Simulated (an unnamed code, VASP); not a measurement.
# ZrO2 in two plane-wave programs, part 2 of 2

Wanted: the spread between two codes on one cell, functional and k mesh. The cell is taken from a series of runs on this material, whose earlier steps may have relaxed, scaled, displaced or heated it; both programs get it as it stands.

VASP 6.6.1 and the unnamed code.

So far: Set-up; VASP: dielectric response, PBEsol, pair 1.

**3. The unnamed code: dielectric response, PBEsol, pair 1**

Level of this step: the unnamed code beside VASP: Kohn-Sham DFT, plane waves, PBEsol (unnamed code).

The unnamed code runs on its PAW soft_1 files.

The same cell, functional and mesh now go to the unnamed code, which takes its cutoff from its data sets.

The input, input.yaml:

```yaml
crystal:
  lattice:
    - [3.5844592013, 0.0, 0.0]
    - [0.0, 3.5844592013, 0.0]
    - [0.0, 0.0, 5.1787172435]
  atoms:
    - { symbol: Zr, position: [0.0, 0.0, 0.0] }
    - { symbol: Zr, position: [0.5, 0.5, 0.5] }
    - { symbol: O, position: [0.0, 0.5, 0.201159348] }
    - { symbol: O, position: [0.0, 0.5, 0.701159348] }
    - { symbol: O, position: [0.5, 0.0, 0.298840652] }
    - { symbol: O, position: [0.5, 0.0, 0.798840652] }
kpoints:
  mp_grid: { grid: [6, 6, 5] }
scf:
  occupations: { method: fixed }
hamiltonian:
  xc: pbesol
  pseudopotentials: { kind: paw, paw: { folder: soft_1 }, xc_functional: pbe }
dielectric: {}
```

Launch:

```
$ dft run input.yaml --threads 4 --pin off --max-ram 8192MiB --backend cpu --events-out ev --progress --plain --runs-dir out
```

Numbers of over 12 decimals in the logs are rounded to 6 here.

What it wrote:

```text
Engine: dft, aarch64-unknown-linux-gnu
Pseudopotentials: kind: paw
Pseudopotential: Zr, paw, valence charge 12, recommended cutoff 420 eV (normal), soft_1/Zr.paw
Pseudopotential: O, paw, valence charge 6, recommended cutoff 420 eV (normal), soft_1/O.paw
Functional definition: PBEsol
  exchange = pbesol_x
  correlation = pbesol_c
Crystal: 6 atoms, lattice volume = 66.538 Å³
Basis set: ecut = 420 eV, 1277 PW (Γ), exchange–correlation on 48×48×72 points (8 copies of the dense FFT grid, shifted against one another)
Bands: 30, of which v1, the nominal top of the filled ones, is band 24 counted from 1 (23 counted from 0)
Symmetry: 16 space group operations
k-points: 64 of 180 (irreducible under 2 space group operations, time reversal used)
Non-local potential: Zr, projectors of the file, l = 0: 3, l = 1: 2, l = 2: 2, l = 3: 1
Non-local potential: O, projectors of the file, l = 0: 2, l = 1: 2, l = 2: 1
PAW form: soft (Blöchl's): semilocal exchange-correlation on the pseudo side does not see the compensation charge
PAW frozen core: Zr, regenerated for the run's functional, and the local potential with it (the file was generated under x = pbe(κ = 0.804, μ = 0.219515), c = pbe(β = 0.066725))
PAW frozen core: O, regenerated for the run's functional, and the local potential with it (the file was generated under x = pbe(κ = 0.804, μ = 0.219515), c = pbe(β = 0.066725))
PAW one-centre angular grid: Zr, 590 points (default); XC on 64 Gauss nodes
PAW one-centre angular grid: O, 110 points (default); XC on 64 Gauss nodes
Initial density: superposition of atomic densities (chi_scale 0.1, normalization cell, long waves kept (reshape's long-wave potential 0.00 eV rms))
Initial wavefunctions: pseudopotential atomic-orbital guess
Functional: x = pbesol(κ = 0.804, μ = 0.123457), c = pbesol(β = 0.046)
SCF iter   1: F=—  HF=-10511.597524 eV  |F-HF|=—  |Δ(HF+E_count)|=         —  Δρ=5.38e-2  dr2=1.61e0  ethr=3.10e-3  ⟨swp⟩=4.0  Hψ=7127  notcnv=0  defer=140
preconditioner: auto → Resta (q_TF=auto, 2.584 Å⁻¹)  ε∞=4.2  [insulator: Δε(μ)=4.066 eV  Ē_g=16.873 eV  n_scr=20 (ndim 8)  ℏωp=30.2 eV  f_vac=0.000  ε∞_Penn≈4.2]
SCF iter   2: F=—  HF=-10511.491522 eV  |F-HF|=—  |Δ(HF+E_count)|=   1.06e-1  Δρ=3.19e-2  dr2=4.87e-1  ethr=3.10e-3  ⟨swp⟩=1.8  Hψ=2524  notcnv=0  defer=242
SCF iter   3: F=—  HF=-10511.477536 eV  |F-HF|=—  |Δ(HF+E_count)|=   1.40e-2  Δρ=1.50e-2  dr2=1.60e-1  ethr=1.01e-3  ⟨swp⟩=2.1  Hψ=2846  notcnv=0  defer=195
SCF iter   4: F=—  HF=-10511.447648 eV  |F-HF|=—  |Δ(HF+E_count)|=   2.99e-2  Δρ=3.04e-3  dr2=5.60e-3  ethr=3.33e-4  ⟨swp⟩=2.0  Hψ=2945  notcnv=0  defer=253
SCF iter   5: F=—  HF=-10511.450821 eV  |F-HF|=—  |Δ(HF+E_count)|=   3.17e-3  Δρ=6.69e-4  dr2=2.73e-4  ethr=1.17e-5  ⟨swp⟩=2.0  Hψ=2669  notcnv=0  defer=256
SCF iter   6: F=—  HF=-10511.450973 eV  |F-HF|=—  |Δ(HF+E_count)|=   1.52e-4  Δρ=1.67e-4  dr2=1.51e-5  ethr=5.68e-7  ⟨swp⟩=2.0  Hψ=2887  notcnv=0  defer=134
SCF iter   7: F=—  HF=-10511.450979 eV  |F-HF|=—  |Δ(HF+E_count)|=   6.41e-6  Δρ=1.83e-5  dr2=1.43e-7  ethr=3.14e-8  ⟨swp⟩=2.0  Hψ=2773  notcnv=0  defer=128
SCF iter   8: F=—  HF=-10511.450979 eV  |F-HF|=—  |Δ(HF+E_count)|=   3.59e-7  Δρ=2.39e-6  dr2=2.21e-9  ethr=2.98e-10  ⟨swp⟩=2.0  Hψ=3417  notcnv=0  defer=128
SCF iter   9: F=-10511.450979 eV  HF=-10511.450979 eV  |F-HF|=2.91e-11  |Δ(HF+E_count)|=   1.49e-9  Δρ=2.78e-7  dr2=3.21e-11  ethr=1.00e-12  ⟨swp⟩=7.5  Hψ=7475  notcnv=0
SCF 1 converged in 9 iterations: F = -10511.450979 eV  dr2 = 3.21e-11
  greatest PAW one-centre occupation: 0.996 electrons in one spin orbital (limit 2), on the Zr atom at site 1 (counted from 0), in its partial waves of l = 0
NSCF: frozen V_eff on 4 k-points
DFPT response loops at Γ: preconditioner auto → none (the input reference at scf.mixing.eps_inf says where Resta's filter doesn't serve); β = 0.50; Broyden in place of MSR1
── the response to a field inside a basis, on 6×6×6 k-points: an SCF that follows is theirs, and a resumed run solves both again ──
Bands: 25, of which v1, the nominal top of the filled ones, is band 24 counted from 1 (23 counted from 0)
k-points: 18 of 216
Initial density: handed on by an earlier stage of this run
Initial wavefunctions: pseudopotential atomic-orbital guess (no wavefunctions were taken with the density)
Eigensolver: Dense (18 Hₖ)
SCF iter   1: F=—  HF=-10511.438015 eV  |F-HF|=—  |Δ(HF+E_count)|=         —  Δρ=3.19e-4  dr2=1.39e-5  ethr=1.00e-1
preconditioner: auto → Resta (q_TF=auto, 2.584 Å⁻¹)  ε∞=4.6  [insulator: Δε(μ)=4.312 eV  Ē_g=15.821 eV  n_scr=20 (ndim 8)  ℏωp=30.2 eV  f_vac=0.014  ε∞_Penn≈4.6]
SCF iter   2: F=—  HF=-10511.438017 eV  |F-HF|=—  |Δ(HF+E_count)|=   1.57e-6  Δρ=1.37e-4  dr2=4.10e-6  ethr=2.89e-8
SCF iter   3: F=—  HF=-10511.438018 eV  |F-HF|=—  |Δ(HF+E_count)|=   8.91e-7  Δρ=6.53e-5  dr2=6.16e-7  ethr=8.54e-9
SCF iter   4: F=-10511.438018 eV  HF=-10511.438018 eV  |F-HF|=1.30e-9  |Δ(HF+E_count)|=   3.18e-7  Δρ=4.20e-6  dr2=1.06e-8  ethr=1.28e-9
SCF 1 converged in 4 iterations: F = -10511.438018 eV  dr2 = 1.06e-8
DFPT response loops at Γ: mixed as the last ones told, above
SCF converged after 9 iterations
Free energy (F): -10511.450979 eV
Harris-Foulkes:  -10511.450979 eV  (|F-HF|=2.91e-11)
Internal energy: -10511.450979 eV  (E = F + TS)
E sigma→0 (E₀):  -10511.450979 eV
Fermi energy:    11.190101 eV
--- Per-component energies (eV) ---
  E_band       = -139.144857
  E_kinetic    = 1310.164840
  E_local      = -2260.498607  (includes V_loc(G=0)·N_el)
  E_nonlocal   = 357.577794
  E_hartree    = 774.540388
  E_xc         = -594.226308
  E_vxc        = -733.101484  (∫ρ·V_xc dr)
  E_paw        = -6446.170376  (= ΣΔE_a)
  E_vpaw       = -362.371256  (= ΣTr[D̂ρ^β])
  E_aug_tail   = 0.003085  (compensation charges beyond the density's cutoff)
  E_ewald      = -3653.314390
  E_core_change = 0.472594  (= ΣΔE_core)
  E_smearing   = -0.000000  (= −TS)
  E_closure    = 0.000000  (closes the sum)
  Σ components = -10511.450979   (vs F -10511.450979, Δ=0.00e0)
--- Band table (eV; the first three rows and the last of 64) ---
  k-point 0: bands = [... 20 lower, 10.5752, 11.0784, 11.0914, 11.0914, 15.2149, 15.7198, 16.4113, 16.4924, ... 2 higher]
  k-point 1: bands = [... 20 lower, 10.2687, 10.4906, 11.1219, 11.1219, 15.3182, 15.8824, 16.3463, 16.4482, ... 2 higher]
  k-point 2: bands = [... 20 lower, 10.6544, 10.6544, 11.1714, 11.1714, 15.6038, 15.9934, 16.2421, 16.4747, ... 2 higher]
  k-point 63: bands = [... 20 lower, 9.8012, 9.8012, 11.1487, 11.1487, 16.4005, 16.4005, 16.8033, 16.8033, ... 2 higher]
--- Dielectric response (ions clamped): 3 representative field directions + reference, inside a basis on a mesh of 216 k-points (Σ response iterations 15) ---
  ε∞ (high-frequency dielectric tensor):
        5.787682     0.000000     0.000000
        0.000000     5.787682     0.000000
        0.000000     0.000000     5.175072
  Born effective charges Z* (e; rows j = field, columns β = displacement):
    site 0:
         5.76345    0.00000   -0.00000
        -0.00000    5.76345    0.00000
         0.00000    0.00000    4.96326
    site 1:
         5.76345    0.00000    0.00000
        -0.00000    5.76345   -0.00000
        -0.00000   -0.00000    4.96326
    site 2:
        -2.11298    0.00000   -0.00000
         0.00000   -3.65047   -0.00000
         0.00000   -0.00000   -2.48163
    site 3:
        -3.65047   -0.00000   -0.00000
        -0.00000   -2.11298    0.00000
         0.00000    0.00000   -2.48163
    site 4:
        -2.11298    0.00000    0.00000
         0.00000   -3.65047    0.00000
        -0.00000    0.00000   -2.48163
    site 5:
        -3.65047   -0.00000    0.00000
        -0.00000   -2.11298    0.00000
        -0.00000   -0.00000   -2.48163
  Z* charge neutrality: 2.679e-3 e pre-enforcement
  solved inside a basis spanned on kpoints, on 6×6×6 k-points, its susceptibility summed on 10×10×8: ε∞ is read to err by 1.6e-2, Z* by 2.1e-2 e (field_mesh: kpoints solves on kpoints); Z* is corrected for what the basis lacks
```

Elapsed: 23 s, on 4 threads of Arm Neoverse V1, shared host; peak memory 0.77 GiB.

Reading the cycles: dr2 is the Hartree energy of the density residual (eV), the measure of convergence; HF is the Harris–Foulkes estimate of the energy, which meets the free energy F at convergence.

**4. Differences**

Known differences besides the potentials themselves: fixed occupations in the unnamed code, narrow Gaussian smearing in VASP; VASP's response is taken on the typed mesh, the unnamed code refines its own for the field response alone; the cutoff is 420 eV in the unnamed code and 520 eV in VASP; the unnamed code makes its cores anew for this functional, VASP keeps those of its PBE data sets. Total energies have different zeros and are not compared.

Compared:

| quantity | unnamed code | VASP | difference |
| --- | --- | --- | --- |
| ε∞ xx | 5.79 | 5.79 | -0.03 % |
| ε∞ yy | 5.79 | 5.79 | -0.03 % |
| ε∞ zz | 5.18 | 5.17 | +0.07 % |

**5. The unnamed code: dielectric response, PBEsol, pair 2**

The response to a field tests empty states and converges slowly with the mesh. The cell compared in this pair holds 66.95 Å³, against 66.54 Å³ for the pair before.

The cell is taken from a series of runs on this material, whose earlier steps may have relaxed, scaled, displaced or heated it; both programs get it as it stands.

input.yaml, the sections that differ from step 3:

```yaml
crystal:
  lattice:
    - [3.5961, 0.0, 0.0]
    - [0.0, 3.5961, 0.0]
    - [0.0, 0.0, 5.177]
  atoms:
    - { symbol: Zr, position: [0.0, 0.0, 0.0] }
    - { symbol: Zr, position: [0.5, 0.5, 0.5] }
    - { symbol: O, position: [0.0, 0.5, 0.203] }
    - { symbol: O, position: [0.0, 0.5, 0.703] }
    - { symbol: O, position: [0.5, 0.0, 0.297] }
    - { symbol: O, position: [0.5, 0.0, 0.797] }
# kpoints, scf, hamiltonian, dielectric: as in step 3
```

What it wrote:

```text
[...]
Crystal: 6 atoms, lattice volume = 66.949 Å³
Basis set: ecut = 420 eV, 1297 PW (Γ), exchange–correlation on 60×60×72 points (8 copies of the dense FFT grid, shifted against one another)
Bands: 30, of which v1, the nominal top of the filled ones, is band 24 counted from 1 (23 counted from 0)
Symmetry: 16 space group operations
k-points: 64 of 180 (irreducible under 2 space group operations, time reversal used)
[...]
0.00000    5.76210    0.00000
        -0.00000    0.00000    4.99359
    site 1:
         5.76210   -0.00000    0.00000
         0.00000    5.76210   -0.00000
[...]
site 2:
[...]
site 3:
[...]
site 4:
[...]
-0.00000    0.00000   -2.49679
    site 5:
        -3.62191    0.00000   -0.00000
         0.00000   -2.14019   -0.00000
        -0.00000    0.00000   -2.49679
  Z* charge neutrality: 3.039e-3 e pre-enforcement
[...]
[key lines of the parts left out:]
SCF converged after 9 iterations
Free energy (F): -10511.446510 eV
Fermi energy:    11.114374 eV
```

It took 25 s on 4 threads of Arm Neoverse V1, shared host; peak memory 0.78 GiB.

**6. VASP: dielectric response, PBEsol, pair 2**

The same cell, functional and mesh now go to VASP, with its own data sets.

The input, INCAR:

```
SYSTEM = ZrO2
PREC = Accurate
ENCUT = 520
EDIFF = 1E-08
NELM = 120
ISMEAR = 0
SIGMA = 0.01
LREAL = .FALSE.
ALGO = Normal
GGA = PS
NBANDS = 30
LASPH = .TRUE.
LORBIT = 11
LWAVE = .FALSE.
LCHARG = .FALSE.
ISIF = 2
LEPSILON = .TRUE.
GGA_COMPAT = .FALSE.
EFERMI = MIDGAP
KPAR = 2
```

The input, POSCAR:

```
ZrO2
1.0
    3.5961000000      0.0000000000      0.0000000000
    0.0000000000      3.5961000000      0.0000000000
    0.0000000000      0.0000000000      5.1770000000
Zr O
2 4
Direct
    0.0000000000      0.0000000000      0.0000000000
    0.5000000000      0.5000000000      0.5000000000
    0.0000000000      0.5000000000      0.2030000000
    0.0000000000      0.5000000000      0.7030000000
    0.5000000000      0.0000000000      0.2970000000
    0.5000000000      0.0000000000      0.7970000000
```

The input, KPOINTS:

```
Automatic mesh
0
Gamma
6 6 5
0 0 0
```

Potentials, in the order of the species: Zr_sv and O (PBE family, release 64).

Launch:

```
$ mpirun -np 2 vasp_std
```

What it wrote:

```text
[banner, memory and clock lines left out]
running    2 mpi-ranks, on    1 nodes
[...]
[... a notice as in an earlier step ...]

 LDA part: xc-table for (Slater+PW92), standard interpolation
 POSCAR, INCAR and KPOINTS ok, starting setup
[...]
entering main loop
       N       E                     dE             d eps       ncg     rms          rms(c)
DAV:   1     0.431939933993E+03    0.43194E+03   -0.27739E+04  1800   0.165E+03
DAV:   2    -0.421032106827E+02   -0.47404E+03   -0.45811E+03  2328   0.436E+02
DAV:   3    -0.697905328655E+02   -0.27687E+02   -0.27557E+02  2642   0.100E+02
DAV:   4    -0.712395268197E+02   -0.14490E+01   -0.14475E+01  2656   0.183E+01
[...]
DAV:  16    -0.599723811255E+02   -0.17620E-07   -0.24076E-08  1742   0.859E-04    0.255E-04
DAV:  17    -0.599723811072E+02    0.18331E-07   -0.12713E-08  1408   0.723E-04    0.119E-04
DAV:  18    -0.599723811134E+02   -0.62228E-08   -0.26063E-09  1230   0.384E-04
   1 F= -.59972381E+02 E0= -.59972381E+02  d E =0.000000E+00
[...]
RMM:  17    -0.939567119592E+00    0.81746E-06   -0.47697E-06  5560   0.544E-04    0.133E-05
RMM:  18    -0.939567362839E+00   -0.24325E-06   -0.32124E-06  4623   0.472E-04    0.729E-06
 change of polarisation eV/A/(eV/A) component  2 :    -0.031     1.780    -0.009
 dielectric tensor                  component  2 :    -0.084     5.810    -0.024
 Linear response to external field, progress :
  Direction:   3
       N       E                     dE             d eps       ncg     rms          rms(c)
RMM:   1    -0.785517745532E+00   -0.78552E+00   -0.31183E+00  3826   0.465E+00
RMM:   2    -0.811097204499E+00   -0.25579E-01   -0.78621E-02  3635   0.107E+00    0.149E+00
RMM:   3    -0.788174602394E+00    0.22923E-01   -0.11294E-01  3159   0.175E+00    0.799E-01
RMM:   4    -0.797428242734E+00   -0.92536E-02   -0.21814E-02  3520   0.822E-01    0.411E-01
[...]
RMM:  23    -0.823569416682E+00   -0.21273E-06   -0.35579E-07  2584   0.381E-04    0.246E-05
RMM:  24    -0.823569509136E+00   -0.92454E-07    0.13818E-07  2174   0.363E-04    0.160E-05
RMM:  25    -0.823569541647E+00   -0.32510E-07    0.20440E-07  2117   0.355E-04    0.972E-06
 change of polarisation eV/A/(eV/A) component  3 :    -0.051     0.032     1.557
 dielectric tensor                  component  3 :    -0.137     0.087     5.209
 Born effective charges drift removed
```

OUTCAR, selected parts (step 6):

```text
  Total       -0.7437762     -0.7437762     -0.4005847      0.0000000      0.0000000      0.0000000
  in kB      -17.7996393    -17.7996393     -9.5865702      0.0000000      0.0000000      0.0000000
  external PRESSURE =     -15.0619496 kB  Pullay stress =       0.0000000 kB

 POSITION                                       TOTAL-FORCE (eV/Angst)
 -----------------------------------------------------------------------------------
      0.00000      0.00000      0.00000        -0.000000     -0.000000      0.000000
      1.79805      1.79805      2.58850         0.000000      0.000000      0.000000
      0.00000      1.79805      1.05093        -0.000000      0.000000     -0.033439
      0.00000      1.79805      3.63943        -0.000000     -0.000000     -0.033439
      1.79805      0.00000      1.53757         0.000000     -0.000000      0.033439
      1.79805      0.00000      4.12607         0.000000     -0.000000      0.033439
 -----------------------------------------------------------------------------------
    total drift:                                0.000000      0.000000      0.000000

 MACROSCOPIC STATIC DIELECTRIC TENSOR (including local field effects in DFT)
 ------------------------------------------------------
           5.810013     0.000000     0.000000
           0.000000     5.810013     0.000000
           0.000000     0.000000     5.208738
 ------------------------------------------------------

[... 1 part as in an earlier step ...]

[... 1 further part left out ...]
```

**7. Differences**

Both answers:

```
quantity  unnamed  VASP  difference
   ε∞ xx    5.81  5.81     -0.02 %
   ε∞ yy    5.81  5.81     -0.02 %
   ε∞ zz    5.21  5.21     +0.06 %
```

**8. Results**

| Item | Value |
| --- | --- |
| difference in ε∞ zz (dielectric response, PBEsol, pair 1) | 0.069 % |
| difference in ε∞ zz (dielectric response, PBEsol, pair 2) | 0.064 % |

In words: The difference in ε∞ zz is 0.069 % (dielectric response, PBEsol, pair 1), within the 5 % picked in this series as the mark of a large difference. How closely two codes agree says nothing of how well the functional describes the real material.

[Lines on the potential files, build, host, timing and source positions are cut from VASP's logs without a mark.]

[Logs are printed without paths, hosts, clocks, repeated set-up lines and the standing remarks that a program may print on its own settings, such as how far it seeks lower states.]

[Hosts, paths, dates, database ids (printed as entryN), source tags and the programs' standing remarks are cut or masked in the printed files.]

[VASP runs that did not converge can be left out without a line of their own.]
